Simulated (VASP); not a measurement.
# SnO (Romarchite): optical spectrum

Wanted: where SnO (Romarchite) absorbs light, and how strongly it screens. The cell has space group P4/nmm. Left out of this account: 1 further run (optics: left out by a picked rule on small gaps (direct gap under 1 eV, or under 0.5 eV with spin-orbit coupling)). The start is a cell from a database of measured crystal structures.

Method: PBE; plane waves and PAW (Sn_d, O), in the first sound run; inputs show where later runs differ, in VASP 6.6.1.

### 1. The starting structure

Symmetry: P4/nmm, No. 129, tetragonal system. The conventional cell has a = 3.799 Å, b = 3.799 Å, c = 4.841 Å, α = 90.00°, β = 90.00°, γ = 90.00°. Nearest to Sn lie 4 O at 2.22 Å. O has 4 Sn at 2.22 Å nearest. Farther neighbours and most contacts between anions are not listed.

### 2. Ground state

The ground state comes first.

INCAR reads:

```
SYSTEM = SnO
PREC = Accurate
ENCUT = 520
EDIFF = 1E-07
NELM = 100
ISMEAR = 0
SIGMA = 0.05
LREAL = .FALSE.
ALGO = Normal
GGA = PE
NBANDS = 26
LORBIT = 11
LWAVE = .FALSE.
LCHARG = .FALSE.
KPAR = 4
```

POSCAR reads:

```
SnO
1.0
    3.7986000000      0.0000000000      0.0000000000
    0.0000000000      3.7986000000      0.0000000000
    0.0000000000      0.0000000000      4.8408000000
Sn O
2 2
Direct
    0.0000000000      0.5000000000      0.7631000000
    0.5000000000      0.0000000000      0.2369000000
    0.5000000000      0.5000000000      0.0000000000
    0.0000000000      0.0000000000      0.0000000000
```

KPOINTS reads:

```
Automatic mesh
0
Gamma
6 6 5
0 0 0
```

Potentials, in the order of the species: Sn_d and O (PBE family, release 64).

On the command line:

```
$ mpirun -np 4 vasp_std
```

Log:

```text
[banner, memory and clock lines left out]
running    4 mpi-ranks, on    1 nodes
 distrk:  each k-point on    1 cores,    4 groups
 distr:  one band on    1 cores,    1 groups

 POSCAR found type information on POSCAR SnO
 POSCAR found :  2 types and       4 ions
 LDA part: xc-table for (Slater+PW92), standard interpolation
 POSCAR, INCAR and KPOINTS ok, starting setup
 FFT: planning ... GRIDC
 FFT: planning ... GRID_SOFT
 FFT: planning ... GRID
 WAVECAR not read
 entering main loop
       N       E                     dE             d eps       ncg     rms          rms(c)
DAV:   1     0.406617428553E+03    0.40662E+03   -0.20275E+04  1576   0.236E+03
DAV:   2     0.337178085073E+02   -0.37290E+03   -0.36142E+03  1656   0.537E+02
DAV:   3    -0.235561988360E+02   -0.57274E+02   -0.56307E+02  1790   0.188E+02
DAV:   4    -0.262802510980E+02   -0.27241E+01   -0.27093E+01  1852   0.424E+01
DAV:   5    -0.263448482517E+02   -0.64597E-01   -0.64483E-01  1880   0.697E+00    0.117E+01
DAV:   6    -0.226714114071E+02    0.36734E+01   -0.18459E+01  2558   0.479E+01    0.485E+00
DAV:   7    -0.226776505232E+02   -0.62391E-02   -0.20716E+00  1822   0.919E+00    0.250E+00
DAV:   8    -0.226699550688E+02    0.76955E-02   -0.33797E-01  2278   0.432E+00    0.854E-01
DAV:   9    -0.226593307255E+02    0.10624E-01   -0.70574E-02  2440   0.286E+00    0.244E-01
DAV:  10    -0.226607703336E+02   -0.14396E-02   -0.10130E-02  2312   0.940E-01    0.162E-01
DAV:  11    -0.226602978152E+02    0.47252E-03   -0.27975E-03  2416   0.535E-01    0.271E-02
DAV:  12    -0.226603526323E+02   -0.54817E-04   -0.43589E-04  1632   0.121E-01    0.435E-02
DAV:  13    -0.226603378663E+02    0.14766E-04   -0.90178E-05  2254   0.109E-01    0.320E-03
DAV:  14    -0.226603381616E+02   -0.29525E-06   -0.89111E-06  1722   0.207E-02    0.634E-03
DAV:  15    -0.226603383251E+02   -0.16353E-06   -0.61588E-07  2006   0.605E-03    0.364E-03
DAV:  16    -0.226603384556E+02   -0.13051E-06   -0.20548E-07  1158   0.475E-03    0.128E-03
DAV:  17    -0.226603385697E+02   -0.11404E-06   -0.51229E-08   828   0.168E-03    0.107E-04
DAV:  18    -0.226603385628E+02    0.68312E-08   -0.14487E-08   828   0.167E-03
   1 F= -.22660339E+02 E0= -.22660204E+02  d E =-.269204E-03
```

Elapsed: 24 s, on 4 MPI ranks of Intel Xeon Platinum 8259CL at 2.50GHz (Skylake/Cascade Lake), shared host; peak memory 0.73 GiB.

The logs omit lines about the potential files and the build; timing stands in the text.

From OUTCAR (step 2):

```text
ion  position               nearest neighbor table
   1  0.000  0.500  0.763-   3 2.22   4 2.22   4 2.22   3 2.22   2 3.53   2 3.53   2 3.53   2 3.53
                             2 3.70   2 3.70   2 3.70   2 3.70
   2  0.500  0.000  0.237-   3 2.22   4 2.22   3 2.22   4 2.22   1 3.53   1 3.53   1 3.53   1 3.53
                             1 3.70   1 3.70   1 3.70   1 3.70
   3  0.500  0.500  0.000-   1 2.22   2 2.22   2 2.22   1 2.22
   4  0.000  0.000  0.000-   1 2.22   2 2.22   1 2.22   2 2.22

  LATTYP: Found a simple tetragonal cell.
 ALAT       =     3.7986000000
 C/A-ratio  =     1.2743642395

 Subroutine GETGRP returns: Found 16 space group operations
 (whereof  8 operations were pure point group operations)

The static configuration has the point symmetry D_2d.
 The point group associated with its full space group is D_4h.

 Found     30 irreducible k-points:

   k-points           NKPTS =     30   k-points in BZ     NKDIM =     30   number of bands    NBANDS=     26

   dimension x,y,z NGX =    28 NGY =   28 NGZ =   36
   dimension x,y,z NGXF=    56 NGYF=   56 NGZF=   72

   ENCUT  =  520.0 eV  38.22 Ry    6.18 a.u.   7.06  7.06  9.00*2*pi/ulx,y,z

   NELECT =      40.0000    total number of electrons

 k-points in reciprocal lattice and weights: Automatic mesh
   0.00000000  0.00000000  0.00000000       0.006
   0.16666667  0.00000000  0.00000000       0.022
   0.33333333  0.00000000  0.00000000       0.022
   0.50000000  0.00000000  0.00000000       0.011
   0.16666667  0.16666667  0.00000000       0.022
   0.33333333  0.16666667  0.00000000       0.044
   0.50000000  0.16666667  0.00000000       0.022
   0.33333333  0.33333333  0.00000000       0.022
   0.50000000  0.33333333  0.00000000       0.022
[...]
0.50000000  0.33333333  0.40000000       0.044
   0.50000000  0.50000000  0.40000000       0.011

 average (electrostatic) potential at core
       1 -99.9082       2 -99.9082       3 -68.8562       4 -68.8562

 E-fermi :   7.2802

 k-point     1 :       0.0000    0.0000    0.0000
  band No.  band energies     occupation
    ...
     16       0.8710      2.00000
     17       3.6911      2.00000
     18       3.9897      2.00000
     19       3.9897      2.00000
     20       7.2530      1.55872
     21       9.3397      0.00000
     22      11.5738      0.00000
     23      11.9501      0.00000
     24      11.9501      0.00000
     25      12.9677      0.00000
    ...

 k-point     2 :       0.1667    0.0000    0.0000
  band No.  band energies     occupation
    ...
     16       1.0530      2.00000
     17       3.3091      2.00000
     18       3.7438      2.00000
     19       3.7702      2.00000
     20       7.1662      1.99874
     21      10.0956      0.00000
     22      10.4386      0.00000
     23      12.1260      0.00000
     24      12.1415      0.00000
     25      12.3612      0.00000
    ...

 k-point     3 :       0.3333    0.0000    0.0000
  band No.  band energies     occupation
    ...
     16       1.5649      2.00000
     17       2.8187      2.00000
     18       3.1072      2.00000
     19       3.5989      2.00000
     20       6.0485      2.00000
     21      10.0432      0.00000
     22      10.8775      0.00000
     23      12.2397      0.00000
     24      12.6079      0.00000
     25      12.9767      0.00000
    ...

  Total        2.3737940      2.3737940      1.8814390      0.0000000      0.0000000      0.0000000
  in kB       54.4489299     54.4489299     43.1555291      0.0000000      0.0000000      0.0000000
  external PRESSURE =      50.6844629 kB  Pullay stress =       0.0000000 kB

  energy-cutoff  :      520.00
  volume of cell :       69.85
      direct lattice vectors                 reciprocal lattice vectors
     3.798600000  0.000000000  0.000000000     0.263254883  0.000000000  0.000000000
     0.000000000  3.798600000  0.000000000     0.000000000  0.263254883  0.000000000
     0.000000000  0.000000000  4.840800000     0.000000000  0.000000000  0.206577425

 POSITION                                       TOTAL-FORCE (eV/Angst)
 -----------------------------------------------------------------------------------
      0.00000      1.89930      3.69401         0.000000      0.000000     -0.589909
      1.89930      0.00000      1.14679         0.000000      0.000000      0.589909
      1.89930      1.89930      0.00000        -0.000000      0.000000      0.000000
      0.00000      0.00000      0.00000         0.000000     -0.000000      0.000000
 -----------------------------------------------------------------------------------
    total drift:                                0.000000      0.000000      0.000000

  FREE ENERGIE OF THE ION-ELECTRON SYSTEM (eV)
  ---------------------------------------------------
  free  energy   TOTEN  =       -22.6603385628 eV

  energy  without entropy=      -22.6600693587  energy(sigma->0) =      -22.66020396

 total charge
# of ion       s       p       d       tot
------------------------------------------
    1        1.254   0.802  10.081  12.136
    2        1.254   0.802  10.081  12.136
    3        1.577   3.445   0.000   5.023
    4        1.577   3.445   0.000   5.023
--------------------------------------------------
tot          5.662   8.494  20.161  34.318

[... 3 further parts left out ...]
```

The gap is read on the k-mesh alone, so it is an upper bound where the band edges lie off the mesh. The gap is under twice the smearing width, so the edge states are partly filled and the run can't tell a small gap from a semimetal.

Numbers from this step:

```yaml
free_energy_toten: -22.66 eV
energy_at_zero_smearing: -22.66 eV
fermi_energy: 7.280 eV
pressure: 5.068 GPa
gap_on_the_k_mesh: 0.07030 eV
least_direct_gap_on_the_k_mesh: 1.979 eV
```

The cell has a gap of 0.0703 eV on this mesh and a pressure of +5.1 GPa, which holds the misfit of the given cell and coordinates with this functional, and any error of cutoff, mesh and data sets. Spin-orbit coupling is left out, which can shift or reorder these edges. Forces of up to 0.59 eV/Å remain in these settings.

### 3. Spectrum

LOPTICS sums the direct transitions; the mesh is finer and NBANDS larger than for the ground state.

INCAR, as its differences from that of step 2:

```diff
@@ -10,4 +10,3 @@
 GGA = PE
-NBANDS = 26
-LORBIT = 11
+NBANDS = 52
 LWAVE = .FALSE.
@@ -15 +14,4 @@
 KPAR = 4
+LOPTICS = .TRUE.
+NEDOS = 2000
+CSHIFT = 0.1
```

POSCAR is that of step 2.

KPOINTS reads:

```
Automatic mesh
0
Gamma
8 8 7
0 0 0
```

On the command line:

```
$ mpirun -np 4 vasp_std
```

Log:

```text
[... set-up lines as in an earlier step ...]
 entering main loop
       N       E                     dE             d eps       ncg     rms          rms(c)
DAV:   1     0.428999499936E+03    0.42900E+03   -0.15899E+04  7964   0.119E+03
DAV:   2     0.454748800809E+02   -0.38352E+03   -0.34130E+03  6272   0.388E+02
DAV:   3    -0.233861539156E+02   -0.68861E+02   -0.67384E+02  7004   0.112E+02
DAV:   4    -0.262932561483E+02   -0.29071E+01   -0.29018E+01  7428   0.246E+01
DAV:   5    -0.263459342322E+02   -0.52678E-01   -0.52668E-01  8056   0.343E+00    0.117E+01
DAV:   6    -0.227368700049E+02    0.36091E+01   -0.92419E+00  9844   0.240E+01    0.480E+00
DAV:   7    -0.226792753746E+02    0.57595E-01   -0.14531E+00  7564   0.478E+00    0.241E+00
DAV:   8    -0.226606606023E+02    0.18615E-01   -0.17052E-01  6920   0.170E+00    0.620E-01
DAV:   9    -0.226598266284E+02    0.83397E-03   -0.11070E-02  9128   0.691E-01    0.240E-01
DAV:  10    -0.226605741348E+02   -0.74751E-03   -0.25881E-03  7892   0.268E-01    0.647E-02
DAV:  11    -0.226605391662E+02    0.34969E-04   -0.32002E-04  8952   0.112E-01    0.145E-02
DAV:  12    -0.226605496294E+02   -0.10463E-04   -0.50367E-05  7256   0.293E-02    0.777E-03
DAV:  13    -0.226605503662E+02   -0.73675E-06   -0.41710E-06  7336   0.888E-03    0.101E-03
DAV:  14    -0.226605505178E+02   -0.15161E-06   -0.22561E-07  8288   0.309E-03    0.567E-04
DAV:  15    -0.226605505040E+02    0.13714E-07   -0.15540E-08  4068   0.648E-04
   1 F= -.22660551E+02 E0= -.22660448E+02  d E =-.205224E-03
 optical routines
 imaginary and real dielectric function
 recalculating local potential from charge density
 direction            1
 direction            2
 direction            3
```

Wall time 43 s (4 MPI ranks); peak memory 1.8 GiB.

Parts of OUTCAR (step 3):

```text
 Found     60 irreducible k-points:

   k-points           NKPTS =     60   k-points in BZ     NKDIM =     60   number of bands    NBANDS=     52

   NELECT =      40.0000    total number of electrons

 E-fermi :   7.2931

 k-point     1 :       0.0000    0.0000    0.0000
  band No.  band energies     occupation
    ...
     16       0.8708      2.00000
     17       3.6908      2.00000
     18       3.9893      2.00000
     19       3.9893      2.00000
     20       7.2529      1.74469
     21       9.3397      0.00000
     22      11.5738      0.00000
     23      11.9501      0.00000
     24      11.9501      0.00000
     25      12.9677      0.00000
    ...

 k-point     2 :       0.1250    0.0000    0.0000
  band No.  band energies     occupation
    ...
     16       0.9738      2.00000
     17       3.4535      2.00000
     18       3.8488      2.00000
     19       3.8532      2.00000
     20       7.2387      1.87622
     21       9.7968      0.00000
     22      10.7873      0.00000
     23      12.0003      0.00000
     24      12.0498      0.00000
     25      12.5783      0.00000
    ...

  Total        2.3747692      2.3747692      1.8725939      0.0000000      0.0000000      0.0000000
  in kB       54.4712978     54.4712978     42.9526459      0.0000000      0.0000000      0.0000000
  external PRESSURE =      50.6317471 kB  Pullay stress =       0.0000000 kB

 POSITION                                       TOTAL-FORCE (eV/Angst)
 -----------------------------------------------------------------------------------
      0.00000      1.89930      3.69401         0.000000      0.000000     -0.589947
      1.89930      0.00000      1.14679        -0.000000      0.000000      0.589947
      1.89930      1.89930      0.00000         0.000000     -0.000000      0.000000
      0.00000      0.00000      0.00000         0.000000      0.000000      0.000000
 -----------------------------------------------------------------------------------
    total drift:                                0.000000      0.000000      0.000000

  FREE ENERGIE OF THE ION-ELECTRON SYSTEM (eV)
  ---------------------------------------------------
  free  energy   TOTEN  =       -22.6605505040 eV

  energy  without entropy=      -22.6603452804  energy(sigma->0) =      -22.66044789

 plasma frequency squared (from intraband transitions) (eV^2)
  --------------------------------------------------------------------------------------
       0.035       0.000      -0.000
       0.000       0.035       0.000
      -0.000       0.000       0.000

[... 7 parts as in an earlier step ...]

[... 6 further parts left out ...]
```

These are independent-particle spectra without excitons or local fields, and fine structure depends on the mesh and on CSHIFT.

Numbers from this step:

```
Fermi energy      : 7.293 eV
pressure          : 5.063 GPa
gap on the k-mesh : 0.07050 eV
```

The imaginary dielectric function has structure finer than the step of the table below, so its rows give means over 1 eV, whole bins alone (the curve runs from 0 to 25.0 eV). Peaks (eV: height): xx 3.1: 15.9, 4.3: 10.00, 4.8: 11.0; zz 2.9: 6.40, 4.0: 13.1, 4.8: 13.7, 6.8: 7.09.

Absorption under the direct gap is the tail of the CSHIFT broadening, and fine structure depends on the mesh. Imaginary dielectric function against photon energy; means over each step:

```tsv
photon energy (eV)	xx	zz
1	0.168	0.0960
2	2.28	1.19
3	11.7	4.43
4	9.25	9.67
5	7.30	8.63
6	3.94	4.49
7	3.52	5.46
8	3.92	2.48
9	3.15	2.28
10	2.53	2.05
11	2.20	2.56
12	1.16	1.67
13	0.903	1.05
14	0.900	0.951
15	1.09	0.973
16	1.43	0.722
17	0.832	0.651
18	0.728	0.497
19	0.628	0.385
20	0.518	0.506
21	0.468	0.585
22	0.324	0.425
23	0.332	0.478
24	0.367	0.499
```

Table of real dielectric function by photon energy:

```tsv
photon energy (eV)	xx	zz
0	8.78	7.16
1	9.44	7.55
2	12.8	9.47
3	10.3	6.86
4	3.07	6.08
5	-2.03	-3.49
6	-1.15	0.245
7	0.369	-1.11
8	0.740	-0.193
9	-0.385	0.244
10	-0.340	0.221
11	-0.605	0.0691
12	-0.340	-0.458
13	0.0245	-0.484
14	0.362	0.204
15	0.623	-0.0313
16	-0.316	0.313
17	0.0295	0.197
18	0.360	0.377
19	0.211	0.505
20	0.230	0.595
21	0.337	0.665
22	0.393	0.605
23	0.557	0.707
24	0.560	0.663
```

[end of part 1 of 2]

[Lines on the potential files, build, host, timing and source positions are cut from VASP's logs without a mark.]

[Logs are printed without paths, hosts, clocks, repeated set-up lines and the standing remarks that a program may print on its own settings, such as how far it seeks lower states.]

[Hosts, paths, dates, database ids (printed as entryN), source tags and the programs' standing remarks are cut or masked in the printed files.]
